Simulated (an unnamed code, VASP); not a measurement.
# CaHBr: VASP beside the unnamed code, part 2 of 2

Wanted: the spread between two codes on one cell, functional and k mesh. The cell is taken from a series of runs on this material, whose earlier steps may have relaxed, scaled, displaced or heated it; both programs get it as it stands.

VASP 6.6.1 and the unnamed code.

So far: The starting structure; VASP: single point, HSE06.

### 3. The unnamed code: single point, HSE06

Level of this step: the unnamed code beside VASP: Kohn-Sham DFT, plane waves, HSE06 (unnamed code).

The unnamed code runs on its PAW soft_1 files.

The same cell, functional and mesh now go to the unnamed code, which takes its cutoff from its data sets.

Input file input.yaml:

```yaml
crystal:
  lattice:
    - [3.7578415835, 0.0, 0.0]
    - [0.0, 3.7578415835, 0.0]
    - [0.0, 0.0, 48.5]
  atoms:
    - { symbol: Br, position: [0.0, 0.5, 0.3695835134] }
    - { symbol: Ca, position: [0.5, 0.0, 0.3970131459] }
    - { symbol: H, position: [0.5, 0.5, 0.4230615292] }
    - { symbol: H, position: [0.0, 0.0, 0.4230615292] }
    - { symbol: Ca, position: [0.0, 0.5, 0.4491791566] }
    - { symbol: Br, position: [0.5, 0.0, 0.4750535833] }
    - { symbol: Br, position: [0.0, 0.5, 0.5249464167] }
    - { symbol: Ca, position: [0.5, 0.0, 0.5508208434] }
    - { symbol: H, position: [0.5, 0.5, 0.5769384708] }
    - { symbol: H, position: [0.0, 0.0, 0.5769384708] }
    - { symbol: Ca, position: [0.0, 0.5, 0.6029868541] }
    - { symbol: Br, position: [0.5, 0.0, 0.6304164866] }
  periodic: [true, true, false]
kpoints:
  mp_grid: { grid: [6, 6, 1] }
  band_path:
    path:
      - [0.0, 0.0, 0.0]
      - [0.5, 0.0, 0.0]
      - [0.5, 0.5, 0.0]
      - [0.0, 0.5, 0.0]
      - [0.0, 0.1666666667, 0.0]
    npoints: 1
hamiltonian:
  xc: hse06
  pseudopotentials: { kind: paw, paw: { folder: soft_1 } }
scf:
  occupations: { method: fixed }
  n_extra_bands: 8
output:
  eigenvalues: true
```

The run is started by

```console
> dft run input.yaml --threads 2 --pin off --max-ram 92160MiB --backend cuda --events-out ev --progress --plain --runs-dir out --devices 1 --max-vram 13GiB
```

Numbers of over 12 decimals in the logs are rounded to 6 here.

Log:

```text
scf.n_extra_bands = 8 over 36 filled bands (N_el = 72.0): the run solves 44 bands
GPUs: using 1 of 1 available (devices: 1).
Engine: dft, x86_64-unknown-linux-gnu
Pseudopotentials: kind: paw
Pseudopotential: Br, paw, valence charge 7, recommended cutoff 420 eV (normal), soft_1/Br.paw
Pseudopotential: Ca, paw, valence charge 10, recommended cutoff 420 eV (normal), soft_1/Ca.paw
Pseudopotential: H, paw, valence charge 1, recommended cutoff 420 eV (normal), soft_1/H.paw
Functional definition: HSE06
  parameter a = 0.25
  parameter omega = 0.11/bohr
  exchange = pbe_x - a*pbe_x_sr(omega) + a*exact_x_sr(omega)
  correlation = pbe_c
davidson cushion auto → on  (no smearing: the cushion is to keep the highest requested band from converging to the state above it; pin scf.eigensolver.cushion to override)
device memory: the entry about to start is reckoned to put 3.4 GiB on a device that reports 37.5 GiB free (of which the cap on the GPU budget leaves the run 13.0 GiB)
GPU FFT provider: cuFFT
GPU libraries: cuBLAS 13.8.2, cuFFT 12.4.0, cuSOLVER 12.3.4
Crystal: 12 atoms, lattice volume = 684.887 Å³
Basis set: ecut = 420 eV, 13363 PW (Γ)
Bands: 44, of which v1, the nominal top of the filled ones, is band 36 counted from 1 (35 counted from 0)
Symmetry: 16 space group operations
Space group: P4/nmm (ITA 129), of the structure as read, at distance tolerance 8.8e-5 Å
k-points: 10 of 36
Non-local potential: Br, projectors of the file, l = 0: 2, l = 1: 2, l = 2: 2
Non-local potential: Ca, projectors of the file, l = 0: 3, l = 1: 2, l = 2: 2
Non-local potential: H, projectors of the file, l = 0: 2, l = 1: 1
PAW form: soft (Blöchl's): semilocal exchange-correlation on the pseudo side does not see the compensation charge
PAW frozen core: Br, regenerated for the run's functional, and the local potential with it (the file was generated under x = pbe(κ = 0.804, μ = 0.219515), c = pbe(β = 0.066725))
PAW frozen core: Ca, regenerated for the run's functional, and the local potential with it (the file was generated under x = pbe(κ = 0.804, μ = 0.219515), c = pbe(β = 0.066725))
PAW one-centre angular grid: Br, 110 points (default); XC on 64 Gauss nodes
PAW one-centre angular grid: Ca, 110 points (default); XC on 64 Gauss nodes
PAW one-centre angular grid: H, 110 points (default); XC on 64 Gauss nodes
Initial density: superposition of atomic densities (neutral atoms: chi_scale 0, normalization atom)
Initial wavefunctions: pseudopotential atomic-orbital guess
GPU buffer pool allocated for 262440 grid points (all kernels)
GPU transforms: local potential and band sums: pruned to the plane-wave sphere, on 25×25×360
Functional: x = pbe(κ = 0.804, μ = 0.219515), c = pbe(β = 0.066725), warm-up for x = pbe(κ = 0.804, μ = 0.219515) + 0.25 (exact − pbe) at short range (hse, ω = 0.207870 Å⁻¹), c = pbe(β = 0.066725); HSE06 as pw.x's `hse` composes it (authors' and Libxc's form: `xc: wpbeh`)
iter 1 solved again at ethr=1.22e-2 eV; its pass at ethr=1.00e-1 eV (dr2=8.78e0 eV) is discarded
SCF iter   1: F=—  HF=-18481.983820 eV  |F-HF|=—  |Δ(HF+E_count)|=         —  Δρ=2.73e-2  dr2=9.00e0  ethr=1.22e-2  ⟨swp⟩=7.0  Hψ=2811  notcnv=0
preconditioner: auto → none  [insulator: Δε(μ)=3.691 eV  Ē_g=8.990 eV  n_scr=80 (ndim 8)  ℏωp=9.0 eV  f_vac=0.660]
SCF iter   2: F=—  HF=-18480.091427 eV  |F-HF|=—  |Δ(HF+E_count)|=    1.89e0  Δρ=1.05e-2  dr2=2.55e0  ethr=1.22e-2  ⟨swp⟩=6.4  Hψ=1358  notcnv=0
iter 3 solved again at ethr=2.96e-4 eV; its pass at ethr=3.54e-3 eV (dr2=2.13e-1 eV) is discarded
SCF iter   3: F=—  HF=-18479.500989 eV  |F-HF|=—  |Δ(HF+E_count)|=   5.90e-1  Δρ=4.72e-3  dr2=2.17e-1  ethr=2.96e-4  ⟨swp⟩=5.2  Hψ=2362  notcnv=0  defer=3
SCF iter   4: F=—  HF=-18479.486344 eV  |F-HF|=—  |Δ(HF+E_count)|=   1.46e-2  Δρ=1.76e-3  dr2=3.08e-2  ethr=2.96e-4  ⟨swp⟩=5.4  Hψ=1206  notcnv=0
SCF iter   5: F=—  HF=-18479.492136 eV  |F-HF|=—  |Δ(HF+E_count)|=   5.79e-3  Δρ=7.42e-4  dr2=1.11e-2  ethr=4.28e-5  ⟨swp⟩=6.6  Hψ=1348  notcnv=0  defer=17
SCF iter   6: F=-18479.492017 eV  HF=-18479.491792 eV  |F-HF|=2.24e-4  |Δ(HF+E_count)|=   3.43e-4  Δρ=3.20e-4  dr2=4.20e-4  ethr=1.54e-5  ⟨swp⟩=6.0  Hψ=1219  notcnv=0  defer=8
SCF 1 stopped early in 6 iterations: F = -18479.492017 eV  dr2 = 4.20e-4
  greatest PAW one-centre occupation: 0.995 electrons in one spin orbital (limit 2), on the Ca atom at site 10 (counted from 0), in its partial waves of l = 0
device memory: the entry about to start is reckoned to put 4.4 GiB (of the 4.5 GiB reckoned in all, the device holds 0.1 GiB already) on a device that reports 41.3 GiB free (of which the cap on the GPU budget leaves the run 12.9 GiB)
GPU FFT provider: cuFFT
GPU libraries: cuBLAS 13.8.2, cuFFT 12.4.0, cuSOLVER 12.3.4
Initial density: handed on by an earlier stage of this run
Initial wavefunctions: those handed on with the density
GPU buffer pool allocated for 262440 grid points (all kernels)
GPU transforms: local potential and band sums: pruned to the plane-wave sphere, on 25×25×360
Functional: x = pbe(κ = 0.804, μ = 0.219515) + 0.25 (exact − pbe) at short range (hse, ω = 0.207870 Å⁻¹), c = pbe(β = 0.066725); HSE06 as pw.x's `hse` composes it (authors' and Libxc's form: `xc: wpbeh`)
Exchange kernel: α = 0.2500, screened, ω = 0.2079 Å⁻¹, Wigner–Seitz truncation, v(0) = 1046.6813 eV·Å³, q-mesh 6×6×1, nearest image of the exchange supercell L = 22.55 Å, pair-density grid 18×18×200, without the augmentation charges, whose exchange is taken in its separable form by FFT convolution over the k-point mesh (sized by the pseudopotential files, 25×25×360 at the most), smooth part of the exact exchange by density-matrix convolution in up to 10.20 GiB of GPU memory as planned if the GPU has room (build and FFT work areas not counted)
Frozen-core exchange: fock
SCF iter   1: F=—  HF=-18491.148426 eV  |F-HF|=—  |Δ(HF+E_count)|=         —  Δρ=2.24e-3  dr2=6.09e-2  ethr=5.83e-6  ⟨swp⟩=11.8  Hψ=2614  notcnv=0
preconditioner: auto → none  [insulator: Δε(μ)=5.364 eV  Ē_g=11.195 eV  n_scr=80 (ndim 8)  ℏωp=9.0 eV  f_vac=0.667]
SCF iter   2: F=—  HF=-18491.125251 eV  |F-HF|=—  |Δ(HF+E_count)|=   2.32e-2  Δρ=9.48e-4  dr2=5.85e-3  ethr=5.83e-6  ⟨swp⟩=5.5  Hψ=1748  notcnv=0
SCF iter   3: F=—  HF=-18491.150229 eV  |F-HF|=—  |Δ(HF+E_count)|=   2.50e-2  Δρ=4.16e-4  dr2=2.09e-3  ethr=5.71e-6  ⟨swp⟩=5.6  Hψ=1686  notcnv=0  defer=1
SCF iter   4: F=—  HF=-18491.149533 eV  |F-HF|=—  |Δ(HF+E_count)|=   6.96e-4  Δρ=1.11e-4  dr2=4.89e-4  ethr=2.86e-6  ⟨swp⟩=5.5  Hψ=1356  notcnv=0  defer=1
SCF iter   5: F=—  HF=-18491.149421 eV  |F-HF|=—  |Δ(HF+E_count)|=   1.12e-4  Δρ=5.88e-5  dr2=7.87e-5  ethr=6.30e-7  ⟨swp⟩=5.8  Hψ=1312  notcnv=0  defer=15
SCF iter   6: F=—  HF=-18491.150119 eV  |F-HF|=—  |Δ(HF+E_count)|=   6.97e-4  Δρ=7.87e-5  dr2=5.54e-5  ethr=3.75e-8  ⟨swp⟩=7.8  Hψ=1913  notcnv=0  defer=3
SCF iter   7: F=-18491.150095 eV  HF=-18491.150096 eV  |F-HF|=1.38e-6  |Δ(HF+E_count)|=   2.28e-5  Δρ=1.47e-5  dr2=2.47e-6  ethr=3.75e-8  ⟨swp⟩=4.3  Hψ=1288  notcnv=0
SCF 2 stopped early in 7 iterations: F = -18491.150095 eV  dr2 = 2.47e-6
  greatest PAW one-centre occupation: 0.996 electrons in one spin orbital (limit 2), on the Ca atom at site 10 (counted from 0), in its partial waves of l = 0
hybrid outer 1: dexx = +3.186e-2 eV, tail = 6.97e-5 eV
GPU FFT provider: cuFFT
GPU libraries: cuBLAS 13.8.2, cuFFT 12.4.0, cuSOLVER 12.3.4
GPU buffer pool allocated for 262440 grid points (all kernels)
GPU transforms: local potential and band sums: pruned to the plane-wave sphere, on 25×25×360
Exchange kernel: α = 0.2500, screened, ω = 0.2079 Å⁻¹, Wigner–Seitz truncation, v(0) = 1046.6813 eV·Å³, q-mesh 6×6×1, nearest image of the exchange supercell L = 22.55 Å, pair-density grid 18×18×200, without the augmentation charges, whose exchange is taken in its separable form by FFT convolution over the k-point mesh (sized by the pseudopotential files, 25×25×360 at the most), smooth part of the exact exchange by density-matrix convolution in up to 10.20 GiB of GPU memory as planned if the GPU has room (build and FFT work areas not counted)
Frozen-core exchange: fock
SCF iter   1: F=—  HF=-18491.150679 eV  |F-HF|=—  |Δ(HF+E_count)|=         —  Δρ=2.22e-5  dr2=3.50e-6  ethr=4.84e-7  ⟨swp⟩=6.3  Hψ=1279  notcnv=0
preconditioner: auto → none  [insulator: Δε(μ)=5.303 eV  Ē_g=11.067 eV  n_scr=80 (ndim 8)  ℏωp=9.0 eV  f_vac=0.668]
iter 2 solved again at ethr=3.65e-10 eV; its pass at ethr=3.71e-9 eV (dr2=2.63e-7 eV) is discarded
SCF iter   2: F=—  HF=-18491.150678 eV  |F-HF|=—  |Δ(HF+E_count)|=   8.94e-7  Δρ=8.48e-6  dr2=3.75e-7  ethr=3.65e-10  ⟨swp⟩=4.3  Hψ=2488  notcnv=0  defer=1
SCF iter   3: F=-18491.150678 eV  HF=-18491.150678 eV  |F-HF|=2.18e-8  |Δ(HF+E_count)|=   6.65e-7  Δρ=1.57e-6  dr2=2.96e-8  ethr=3.65e-10  ⟨swp⟩=8.1  Hψ=1626  notcnv=0  defer=26
SCF 3 converged in 3 iterations: F = -18491.150678 eV  dr2 = 2.96e-8
hybrid outer 2: dexx = +1.410e-6 eV, tail = 8.15e-8 eV, Δε = 2.31e-3 eV (about 8.19e-5 eV left of the loop's levels)
the search or the solves at the SCF's close seem to have found levels that the self-consistency loop had missed (the run counts 1). By its estimate they hold under 1e-12 electrons; where the run keeps them, the occupations were computed again with them
device memory: the entry about to start is reckoned to put 1.8 GiB on a device that reports 41.5 GiB free (of which the cap on the GPU budget leaves the run 13.0 GiB)
NSCF: frozen V_eff on 5 k-points
hybrid SCF converged: 2 outer / 10 inner (+6 warm-up), last move |dexx| = 1.41e-6 eV, tail = 8.15e-8 eV
Stability not checked: this state was not tested for a lower state beside it, because the functional holds exact exchange (a hybrid, or Hartree-Fock), whose exchange loop this test does not read (fock_operator; see scf.lower_state_search)
Free energy (F): -18491.150679 eV
Frozen-core exchange: fock
Harris-Foulkes:  -18491.150679 eV  (|F-HF|=2.18e-8)
Internal energy: -18491.150679 eV  (E = F + TS)
E sigma→0 (E₀):  -18491.150679 eV
Fermi energy:    -7.535336 eV
--- Per-component energies (eV) ---
  E_band       = -1554.043911
  E_kinetic    = 1608.023811
  E_local      = -245122.391547  (includes V_loc(G=0)·N_el)
  E_nonlocal   = 565.735291
  E_hartree    = 121477.411498
  E_xc         = -1070.351007
  E_vxc        = -899.849680  (∫ρ·V_xc dr)
  E_exx        = -175.790793  (= α·E_x^exact, valence–valence)
  E_paw        = -12826.772726  (= ΣΔE_a)
  E_vpaw       = -308.811489  (= ΣTr[D̂ρ^β])
  E_aug_tail   = -0.003933  (compensation charges beyond the density's cutoff)
  E_ewald      = 117055.050514
  E_core_change = -2.061787  (= ΣΔE_core)
  E_smearing   = -0.000000  (= −TS)
  E_closure    = -0.000000  (closes the sum)
  Σ components = -18491.150679   (vs F -18491.150679, Δ=7.28e-12)
--- Band table (eV; the first three rows and the last of 10) ---
  k-point 0: bands = [... 32 lower, -8.2793, -7.6226, -7.6185, -7.6139, -2.2334, -2.0933, -1.4641, -1.4461, ... 4 higher]
  k-point 1: bands = [... 32 lower, -7.9881, -7.7651, -7.6182, -7.5353, -1.7869, -1.6656, -1.5058, -1.1437, ... 4 higher]
  k-point 2: bands = [... 32 lower, -8.1057, -8.0777, -7.7835, -7.6924, -1.6584, -1.3735, -1.2063, -1.1593, ... 4 higher]
  k-point 9: bands = [... 32 lower, -8.6873, -8.6873, -8.6299, -8.6299, -1.9301, -1.9301, -1.3165, -1.3165, ... 4 higher]
  the weakly bound empty levels are not read free of the cell's end (exact_exchange)
```

Wall time 62 s (1 × NVIDIA H100 80GB HBM3 (shared by up to 6 runs) with 2 threads of AMD EPYC 7R13 (Zen 3), shared host); peak memory 1.9 GiB.

### 4. Side by side

Known differences besides the potentials themselves: exact exchange at q = 0 is treated differently, which shows on coarse meshes; VASP keeps PBE cores, the unnamed code makes them for the functional; fixed occupations in the unnamed code, narrow Gaussian smearing in VASP; the unnamed code cuts the interaction across the vacuum, VASP repeats the sheet with a dipole correction (LDIPOL); the cutoff is 420 eV in the unnamed code and 400 eV in VASP; VASP takes a coarser grid for exact exchange (PRECFOCK = Fast). Total energies have different zeros and are not compared.

Compared:

```tsv
quantity	unnamed code	VASP	difference
gap on the k mesh (eV)	5.302	5.311	-0.009
```

A gap on the mesh is an upper bound, since the band edges may lie between its points. Where the cell holds vacuum, a pressure given here is an average over it and none of the material.

### 5. Summary of results

```json
{
  "difference in gap on the k mesh (single point, HSE06)": "-0.0093 eV"
}
```

**Reading.** The difference in gap on the k mesh is -0.0093 eV (single point, HSE06), within the 0.08 eV picked in this series as the mark of a large difference. How closely two codes agree says nothing of how well the functional describes the real material.

[Lines on the potential files, build, host, timing and source positions are cut from VASP's logs without a mark.]

[Logs are printed without paths, hosts, clocks, repeated set-up lines and the standing remarks that a program may print on its own settings, such as how far it seeks lower states.]

[Hosts, paths, dates, database ids (printed as entryN), source tags and the programs' standing remarks are cut or masked in the printed files.]

[VASP runs that did not converge can be left out without a line of their own.]
